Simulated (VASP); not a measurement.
# ZnSe (Stilleite) (F-43m) in VASP: a series of runs

Aim: see how the results for ZnSe (Stilleite) move with the level of theory and the settings. Levels: RPBE+D3(BJ), RPBE+D4, RPBE. Tasks: single point.

Everything below comes from runs of VASP 6.6.1. Logs are shortened: lines on timing, memory, paths and dates and some standing lists are left out, and cuts for length are marked.

**What was measured.**

“Alloy Disordering Effects on the Thermal Conductivity and Energy Gap Temperature Dependence of Cd1−xZnxSe Ternary Crystals Grown by the Bridgman Method”, 2023, pmc:10253836 reports, for a bulk crystal of ZnSe at 300 K: band gap 2.695 ± 0.003 eV (an exciton energy, a little under the gap).

The results are compared with them further down.

**1. The structure**

The structure is cubic, space group F-43m (No. 216). Conventional cell: a = 5.501 Å, b = 5.501 Å, c = 5.501 Å, α = 90.00°, β = 90.00°, γ = 90.00°. Se (site symmetry -43m) is surrounded by 4 Zn at 2.38 Å. Zn (site symmetry -43m) is surrounded by 4 Se at 2.38 Å.

**2. Single point, RPBE+D3(BJ)**

Contents of INCAR:

```
  PREC = Accurate
  ENCUT = 520
  EDIFF = 1E-7
  ISMEAR = -1
  SIGMA = 0.05
  LREAL = False
  LASPH = True
  NELM = 60
  ALGO = Normal
  ISIF = 2
  LWAVE = False
  LCHARG = False
  GGA = RP
  IVDW = 12
  NBANDS = 16
```

Contents of KPOINTS:

```
regular mesh
0
Gamma
  8 8 8
```

Contents of POSCAR:

```
ZnSe
1.0
    0.0000000000      2.7503706670      2.7503706670
    2.7503706670      0.0000000000      2.7503706670
    2.7503706670      2.7503706670      0.0000000000
Se Zn
1 1
Direct
    0.7500000000      0.7500000000      0.7500000000
    0.0000000000      0.0000000000      0.0000000000
```

Potentials or basis: VASP PAW PBE potentials, release 64 (Se, Zn).

Launch:

```bash
> cat potpaw_PBE.64/Se/POTCAR potpaw_PBE.64/Zn/POTCAR > POTCAR
> mpirun -np 1 vasp_std > vasp.out
```

OUTCAR:

```text
PREC = Accurate
   ENCUT = 520
   EDIFF = 1E-7
   ISMEAR = -1
   LREAL = False
   LASPH = True
   NELM = 60
   ISIF = 2
   GGA = RP
   IVDW = 12
 IVDW          = 12

 ion  position               nearest neighbor table
   1  0.750  0.750  0.750-   2 2.38   2 2.38   2 2.38   2 2.38
   2  0.000  0.000  0.000-   1 2.38   1 2.38   1 2.38   1 2.38

  LATTYP: Found a face centered cubic cell.
 ALAT       =     5.5007413340

  Lattice vectors:

 A1 = (   0.0000000000,   2.7503706670,   2.7503706670)
 A2 = (   2.7503706670,   0.0000000000,   2.7503706670)
 A3 = (   2.7503706670,   2.7503706670,   0.0000000000)

Analysis of symmetry for initial positions (statically):
=====================================================================
 Subroutine PRICEL returns:
 Original cell was already a primitive cell.

 Routine SETGRP: Setting up the symmetry group for a
 face centered cubic supercell.

 Subroutine GETGRP returns: Found 24 space group operations
 (whereof 24 operations were pure point group operations)
 out of a pool of 48 trial point group operations.

The static configuration has the point symmetry T_d .

Analysis of symmetry for dynamics (positions and initial velocities):
=====================================================================
 Subroutine PRICEL returns:
 Original cell was already a primitive cell.

 Routine SETGRP: Setting up the symmetry group for a
 face centered cubic supercell.

 Subroutine GETGRP returns: Found 24 space group operations
 (whereof 24 operations were pure point group operations)
 out of a pool of 48 trial point group operations.

The dynamic configuration has the point symmetry T_d .

 Subroutine INISYM returns: Found 24 space group operations
 (whereof 24 operations are pure point group operations),
 and found     1 'primitive' translations

----------------------------------------------------------------------------------------

                                     Primitive cell

  volume of cell :      41.6106

  direct lattice vectors                    reciprocal lattice vectors
     0.000000000  2.750370667  2.750370667    -0.181793678  0.181793678  0.181793678
     2.750370667  0.000000000  2.750370667     0.181793678 -0.181793678  0.181793678
     2.750370667  2.750370667  0.000000000     0.181793678  0.181793678 -0.181793678

  length of vectors
     3.889611499  3.889611499  3.889611499     0.314875887  0.314875887  0.314875887

  position of ions in fractional coordinates (direct lattice)
[... 79 lines left out ...]
   EDIFF  = 0.1E-06   stopping-criterion for ELM
   LREAL  =      F    real-space projection
   EDIFFG = 0.1E-05   stopping-criterion for IOM
   NSW    =      0    number of steps for IOM
   IBRION =     -1    ionic relax: 0-MD 1-quasi-New 2-CG
   NFREE  =      0    steps in history (QN), initial steepest desc. (CG)
   ISIF   =      2    stress and relaxation
   ISYM   =      2    0-nonsym 1-usesym 2-fastsym
   POTIM  = 0.5000    time-step for ionic-motion
   TEBEG  =    0.0;   TEEND  =   0.0 temperature during run
   PSTRESS=    0.0 pullay stress
   NELECT =      18.0000    total number of electrons
   NUPDOWN=      -1.0000    fix difference up-down
   EMIN   =  10.00;   EMAX   =-10.00  energy-range for DOS
   EFERMI =   0.00;   METHOD = LEGACY
   ISMEAR =    -1;   SIGMA  =   0.05  broadening in eV -4-tet -1-fermi 0-gaus
   EFERMI_NEDOS =   21; number of points for ismear=-14 and -15
   IALGO  =     38    algorithm
   IMIX   =      4    mixing-type and parameters
     AMIX     =   0.40;   BMIX     =  1.00
     AMIX_MAG =   1.60;   BMIX_MAG =  1.00
  volume/ion in A,a.u.               =      20.81       140.40
  Fermi-wavevector in a.u.,A,eV,Ry     =   1.238125  2.339717 20.857094  1.532953
  Thomas-Fermi vector in A             =   2.372663
   LORBIT       =      0    0 simple, 1 ext, 2 COOP (PROOUT), +10 PAW based schemes
   GGA     = RP    functional components
   LHFCALC =     F    Hartree Fock is set to
   AEXX    =    0.0000 exact exchange contribution
   IVDW    =    12    specifies the selected vdW correction
   LEPSILON=     F    determine dielectric tensor
   LRPA    =     F    only Hartree local field effects (RPA)
 non-spin polarized calculation
  energy-cutoff  :      520.00
  volume of cell :       41.61
 maximum number of plane-waves:      1139
 NGX is ok and might be reduce to    30
   NGX = 15   NGY = 15   NGZ = 15

 number of electron      17.9999996 magnetization

 Free energy of the ion-electron system (eV)
  ---------------------------------------------------
  ext. energy  EPLUGINS =         0.00000000
  ---------------------------------------------------
  free energy    TOTEN  =        -5.14778748 eV

  energy without entropy =       -5.14778748  energy(sigma->0) =       -5.14778748

 E-fermi :   3.4813     XC(G=0):  -9.5483

 val. band max:        2.5389008007   @ k =   0.0000   0.0000   0.0000
 cond. band min:       4.3618298532   @ k =   0.0000   0.0000   0.0000
 fundamental gap:      1.8229290525
 Fermi energy:         3.4812523505

 k-point     1 :       0.0000    0.0000    0.0000
  band No.  band energies     occupation
      1     -11.3042      2.00000
      2      -4.3356      2.00000
      3      -4.3356      2.00000
      4      -4.3356      2.00000
      5      -3.8749      2.00000
      6      -3.8749      2.00000
[... 433 lines left out ...]
      3      -4.1654      2.00000
      4      -3.9242      2.00000
      5      -3.8679      2.00000
      6      -3.6222      2.00000
[... 8 lines left out ...]
     15      15.7151      0.00000
     16      16.6180      0.00000

 [... further k-points ...]

------------------------ aborting loop because EDIFF is reached ----------------------------------------

 Edisp (eV)   -2.73878

 E8    (eV) :    -1.6424

  FORCE on cell =-STRESS in cart. coord.  units (eV):
  Direction    XX          YY          ZZ          XY          YZ          ZX
  --------------------------------------------------------------------------------------
  -------------------------------------------------------------------------------------
  Total       0.07887     0.07887     0.07887    -0.00000    -0.00000    -0.00000
  in kB       3.03694     3.03694     3.03694    -0.00000    -0.00000    -0.00000
  external pressure =        3.04 kB  Pullay stress =        0.00 kB

 VOLUME and BASIS-vectors are now :
 -----------------------------------------------------------------------------
  energy-cutoff  :      520.00
  volume of cell :       41.61
      direct lattice vectors                 reciprocal lattice vectors
     0.000000000  2.750370667  2.750370667    -0.181793678  0.181793678  0.181793678
     2.750370667  0.000000000  2.750370667     0.181793678 -0.181793678  0.181793678
     2.750370667  2.750370667  0.000000000     0.181793678  0.181793678 -0.181793678

 POSITION                                       TOTAL-FORCE (eV/Angst)
 -----------------------------------------------------------------------------------
      4.12556      4.12556      4.12556         0.000000     -0.000000     -0.000000
      0.00000      0.00000      0.00000        -0.000000      0.000000      0.000000
 -----------------------------------------------------------------------------------
    total drift:                               -0.000001     -0.000001     -0.000001

  FREE ENERGIE OF THE ION-ELECTRON SYSTEM (eV)
  ---------------------------------------------------
  free  energy   TOTEN  =        -7.8865647480 eV

  energy  without entropy=       -7.8865647478  energy(sigma->0) =       -7.88656475
```

stdout:

```text
POSCAR found type information on POSCAR SeZn
 POSCAR found :  2 types and       2 ions
 scaLAPACK will be used
 -----------------------------------------------------------------------------
|                                                                             |
|                                                                             |
|     You enforced a specific xc type in the INCAR file but a different       |
|     I HOPE YOU KNOW WHAT YOU ARE DOING!                                     |
|                                                                             |
 -----------------------------------------------------------------------------

 LDA part: xc-table for (Slater+PW92), standard interpolation
 POSCAR, INCAR and KPOINTS ok, starting setup
 FFT: planning ... GRIDC
 FFT: planning ... GRID_SOFT
 FFT: planning ... GRID
 WAVECAR not read
 entering main loop
```

Wall time 12 s (1 thread of Intel Xeon 6975P-C (Granite Rapids), shared host); peak memory 0.18 GiB.

Results:

```
Free energy                : -7.8866 eV
Pressure                   : 0.3 GPa
Band gap on the k mesh     : 1.82 eV, direct
Dispersion energy per atom : -1.369 eV
```

Levels at points of the mesh, in eV from the valence-band top:
```csv
k point,band 7,band 8,band 9,band 10,band 11,band 12
"(0.00, 0.00, 0.00)",0.00,0.00,0.00,1.82,5.80,5.80
"(0.50, 0.00, 0.00)",-5.79,-1.00,-1.00,2.81,6.40,6.40
"(0.50, 0.50, 0.00)",-5.11,-2.52,-2.52,2.89,3.52,11.59
```

Caveat: the PAW data sets were made with another functional, which shifts forces and pressure a little.

**3. Single point, RPBE+D3(BJ)**

This run uses another cell than the first one, of 20.91 Å³/atom, 1.005 times its volume.

Contents of INCAR:

```
SYSTEM = ZnSe
PREC = Accurate ; ENCUT = 520
EDIFF = 1E-6 ; ISMEAR = -1
SIGMA = 0.05 ; LREAL = .FALSE.
LASPH = .TRUE. ; NELM = 80
ALGO = Normal ; ISIF = 2
LWAVE = .FALSE. ; LCHARG = .FALSE.
GGA = RP ; IVDW = 12
NBANDS = 16
```

Contents of KPOINTS:

```
regular mesh
0
G
  8 8 8
  0 0 0
```

Contents of POSCAR:

```
ZnSe
1.0
    0.0000000000      2.7549153949      2.7549153949
    2.7549153949      0.0000000000      2.7549153949
    2.7549153949      2.7549153949      0.0000000000
Se Zn
1 1
Direct
    0.7500000000      0.7500000000      0.7500000000
    0.0000000000      0.0000000000      0.0000000000
```

Potentials or basis: VASP PAW PBE potentials, release 64 (Se, Zn).

Launch:

```bash
> cat potpaw_PBE.64/Se/POTCAR potpaw_PBE.64/Zn/POTCAR > POTCAR
> mpirun -np 1 vasp_std > vasp.out
```

Wall time 11 s (1 thread of Intel Xeon 6975P-C (Granite Rapids), shared host); peak memory 0.18 GiB.

It converged, with:

- Free energy: -7.8867 eV
- Pressure: -0.1 GPa
- Band gap on the k mesh: 1.80 eV, direct
- Dispersion energy per atom: -1.362 eV

Levels at points of the mesh, in eV from the valence-band top:
| k point | band 7 | band 8 | band 9 | band 10 | band 11 | band 12 |
| --- | --- | --- | --- | --- | --- | --- |
| (0.00, 0.00, 0.00) | 0.00 | 0.00 | 0.00 | 1.80 | 5.81 | 5.81 |
| (0.50, 0.00, 0.00) | -5.76 | -1.00 | -1.00 | 2.80 | 6.40 | 6.40 |
| (0.50, 0.50, 0.00) | -5.09 | -2.50 | -2.50 | 2.90 | 3.52 | 11.55 |

Caveat: three body term missing; the PAW data sets were made with another functional, which shifts forces and pressure a little.

[end of part 1 of 2]
